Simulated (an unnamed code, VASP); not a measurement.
# One calculation of CsNiN, two programs

```
Cs Ni N
1.0
     5.53697    0.00000    0.00000
    -2.76848    4.79515    0.00000
     0.00000    0.00000    3.44666
Cs Ni N
1 1 1
Direct
  0.66667 0.33333 0.50000
  0.33333 0.66667 0.00000
  0.33333 0.66667 0.50000
```

The cell comes from a database or a generator and needn't be the stable form of this composition.

Alike in both runs: task single point; functional PBE; k mesh 6 × 6 × 8; occupations fermi-dirac, width 0.05 eV; no spin polarisation.

|  | VASP | unnamed code |
| --- | --- | --- |
| version | VASP 6.6.1 | unnamed code |
| potentials or method | VASP PAW PBE potentials, release 64 (Cs_sv, Ni, N) | unnamed-code PAW |
| plane-wave cutoff (eV) | 520 | 420 |
| valence electrons in the cell | 24 | 32 |

The unnamed code gave:

```
gap on the k mesh at the Fermi level (eV)       : none
pressure (GPa)                                  : 0.0
largest component of the traceless stress (GPa) : 0.10
```

Problem. What did VASP give for the same quantities?

Solution. gap on the k mesh at the Fermi level (eV): none; pressure (GPa): 0.1; largest component of the traceless stress (GPa): 0.02.

A gap of «none» marks a metal or a gap that the smearing closes. The two sets of potentials don't hold the same shells in valence.

Caveats: the run has no spin polarisation. Spin polarisation is off, so any magnetic state and its effect on volume and gap are missing. The runs have no spin-orbit coupling, so splittings on Cs are missing.

Time and hardware:

|  | VASP | unnamed code |
| --- | --- | --- |
| wall time | not given | 4.8 s |
| run on | 1 core | 2 threads |
| processor | Intel Xeon Platinum 8488C (Sapphire Rapids) | Arm Neoverse V2 |
| launch command | `mpirun -np 1 vasp_std > vasp.out` | `dft run input.yaml --threads 2 --pin off --max-ram 5632MiB --backend cpu --events-out ev --progress --plain --runs-dir out` |

Each run was timed once on a shared host, so it is rough. A run may also have computed things that aren't shown. The unnamed code was a development build.
